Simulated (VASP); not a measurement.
# Cs2NaYBr6 (Fm-3m) in VASP: a series of runs, part 2 of 2

VASP 6.6.1. Earlier steps stand in the parts before.

## Step 3: Single point, r2SCAN

This run uses another cell than the first one, of 37.90 Å³/atom.

File POSCAR:

```
Cs2NaYBr6
1.0
    0.0000000000      5.7439080000      5.7439080000
    5.7439080000      0.0000000000      5.7439080000
    5.7439080000      5.7439080000      0.0000000000
Na Br Y Cs
1 6 1 2
Direct
    0.5000000000      0.5000000000      0.5000000000
    0.7554000000      0.2446000000      0.2446000000
    0.2446000000      0.7554000000      0.2446000000
    0.2446000000      0.7554000000      0.7554000000
    0.7554000000      0.2446000000      0.7554000000
    0.2446000000      0.2446000000      0.7554000000
    0.7554000000      0.7554000000      0.2446000000
    0.0000000000      0.0000000000      0.0000000000
    0.2500000000      0.2500000000      0.2500000000
    0.7500000000      0.7500000000      0.7500000000
```

File INCAR.step1:

```
SYSTEM = Cs2NaYBr6
PREC = Accurate
ENCUT = 520
ISMEAR = -1
SIGMA = 0.1
LREAL = .FALSE.
LASPH = .TRUE.
NELM = 100
NBANDS = 50
GGA = PE
ALGO = Normal
EDIFF = 1E-4
LWAVE = .TRUE.
LCHARG = .FALSE.
```

File INCAR.step2:

```
SYSTEM = Cs2NaYBr6
PREC = Accurate
ENCUT = 520
EDIFF = 1E-7
ISMEAR = -1
SIGMA = 0.1
LREAL = .FALSE.
LASPH = .TRUE.
NELM = 100
ALGO = Normal
ISIF = 2
LWAVE = .FALSE.
LCHARG = .TRUE.
METAGGA = R2SCAN
LMIXTAU = .TRUE.
LELF = .TRUE.
LVHAR = .TRUE.
NBANDS = 50
ISTART = 1
```

File KPOINTS:

```
regular mesh
0
G
  4 4 4
  0 0 0
```

Potentials or basis: VASP PAW PBE potentials, release 64 (Na_pv, Br, Y_sv, Cs_sv).

Launch:

```
$ cat potpaw_PBE.64/Na_pv/POTCAR potpaw_PBE.64/Br/POTCAR potpaw_PBE.64/Y_sv/POTCAR potpaw_PBE.64/Cs_sv/POTCAR > POTCAR
$ cp INCAR.step1 INCAR
$ mpirun -np 1 vasp_std > vasp.out
$ cp INCAR.step2 INCAR
$ mpirun -np 1 vasp_std > vasp.out
```

OUTCAR:

```text
SYSTEM = Cs2NaYBr6
   PREC = Accurate
   ENCUT = 520
   EDIFF = 1E-7
   ISMEAR = -1
   LREAL = .FALSE.
   LASPH = .TRUE.
   NELM = 100
   ISIF = 2
   METAGGA = R2SCAN
   ISTART = 1

 ion  position               nearest neighbor table
   1  0.500  0.500  0.500-
   2  0.755  0.245  0.245-   8 2.81
   3  0.245  0.755  0.245-   8 2.81
   4  0.245  0.755  0.755-   8 2.81
   5  0.755  0.245  0.755-   8 2.81
   6  0.245  0.245  0.755-   8 2.81
   7  0.755  0.755  0.245-   8 2.81
   8  0.000  0.000  0.000-   2 2.81   3 2.81   4 2.81   5 2.81   6 2.81   7 2.81
   9  0.250  0.250  0.250-
  10  0.750  0.750  0.750-

  LATTYP: Found a face centered cubic cell.
 ALAT       =    11.4878160000

  Lattice vectors:

 A1 = (   0.0000000000,   5.7439080000,   5.7439080000)
 A2 = (   5.7439080000,   0.0000000000,   5.7439080000)
 A3 = (   5.7439080000,   5.7439080000,   0.0000000000)

[... 175 lines left out ...]
 cond. band min:       3.4909557800   @ k =   0.0000   0.0000   0.0000
 fundamental gap:      4.7102417446
 Fermi energy:         1.1727986885

 k-point     1 :       0.0000    0.0000    0.0000
  band No.  band energies     occupation
      1     -43.9913      2.00000
      2     -23.8891      2.00000
      3     -23.8888      2.00000
      4     -23.8888      2.00000
      5     -23.3141      2.00000
      6     -23.3141      2.00000
[... 413 lines left out ...]
     49       6.4812      0.00000
     50       6.5331      0.00000

------------------------ aborting loop because EDIFF is reached ----------------------------------------

  FORCE on cell =-STRESS in cart. coord.  units (eV):
  Direction    XX          YY          ZZ          XY          YZ          ZX
  --------------------------------------------------------------------------------------
  -------------------------------------------------------------------------------------
  Total       -1.9499967     -1.9499967     -1.9499967      0.0000000     -0.0000000      0.0000000
  in kB       -8.2431281     -8.2431281     -8.2431281      0.0000000     -0.0000000      0.0000000
  external PRESSURE =      -8.2431281 kB  Pullay stress =       0.0000000 kB

 VOLUME and BASIS-vectors are now :
 -----------------------------------------------------------------------------
  energy-cutoff  :      520.00
  volume of cell :      379.01
      direct lattice vectors                 reciprocal lattice vectors
     0.000000000  5.743908000  5.743908000    -0.087048748  0.087048748  0.087048748
     5.743908000  0.000000000  5.743908000     0.087048748 -0.087048748  0.087048748
     5.743908000  5.743908000  0.000000000     0.087048748  0.087048748 -0.087048748

 POSITION                                       TOTAL-FORCE (eV/Angst)
 -----------------------------------------------------------------------------------
      5.74391      5.74391      5.74391         0.000000     -0.000000     -0.000000
      2.80992      5.74391      5.74391        -0.110607     -0.000000     -0.000000
      5.74391      2.80992      5.74391         0.000000     -0.110607     -0.000000
      8.67790      5.74391      5.74391         0.110607     -0.000000     -0.000000
      5.74391      8.67790      5.74391         0.000000      0.110607     -0.000000
      5.74391      5.74391      2.80992         0.000000     -0.000000     -0.110607
      5.74391      5.74391      8.67790         0.000000     -0.000000      0.110607
      0.00000      0.00000      0.00000         0.000000     -0.000000     -0.000000
      2.87195      2.87195      2.87195        -0.000000     -0.000000     -0.000000
      8.61586      8.61586      8.61586         0.000000      0.000000     -0.000000
 -----------------------------------------------------------------------------------
    total drift:                                0.000000      0.000000      0.000000

  FREE ENERGIE OF THE ION-ELECTRON SYSTEM (eV)
  ---------------------------------------------------
  free  energy   TOTEN  =      -174.5434200657 eV

  energy  without entropy=     -174.5434200654  energy(sigma->0) =     -174.54342007
```

Wall time 25 min (1 thread of Intel Xeon Platinum 8488C (Sapphire Rapids), shared host); peak memory 0.67 GiB.

What came out:

* Free energy: -174.5434 eV
* Pressure: -0.8 GPa
* Largest force: 0.111 eV/Å
* Band gap on the k mesh: 4.71 eV

Forces in eV/Å, atoms in the order of the input:
```
Na   0.000  0.000  0.000
Br  -0.111  0.000  0.000
Br   0.000 -0.111  0.000
Br   0.111  0.000  0.000
Br   0.000  0.111  0.000
Br   0.000  0.000 -0.111
Br   0.000  0.000  0.111
Y    0.000  0.000  0.000
Cs   0.000  0.000  0.000
Cs   0.000  0.000  0.000
```

Levels at points of the mesh, in eV from the valence-band top:
| k point | band 35 | band 36 | band 37 | band 38 | band 39 | band 40 | band 41 | band 42 | band 43 | band 44 |
| --- | --- | --- | --- | --- | --- | --- | --- | --- | --- | --- |
| (0.00, 0.00, 0.00) | -0.26 | -0.26 | 0.00 | 0.00 | 0.00 | 4.71 | 4.71 | 4.71 | 5.14 | 6.24 |
| (0.50, 0.00, 0.00) | -0.31 | -0.31 | -0.31 | -0.31 | -0.24 | 4.84 | 4.94 | 4.94 | 6.61 | 6.61 |
| (0.50, 0.50, 0.00) | -0.64 | -0.64 | -0.42 | -0.42 | -0.01 | 4.77 | 5.16 | 5.16 | 5.67 | 6.91 |

Caveat: the PAW data sets were made with another functional, which shifts forces and pressure a little; spin-orbit coupling is left out, which moves the levels of the heavy elements. A k mesh can miss the band edges.
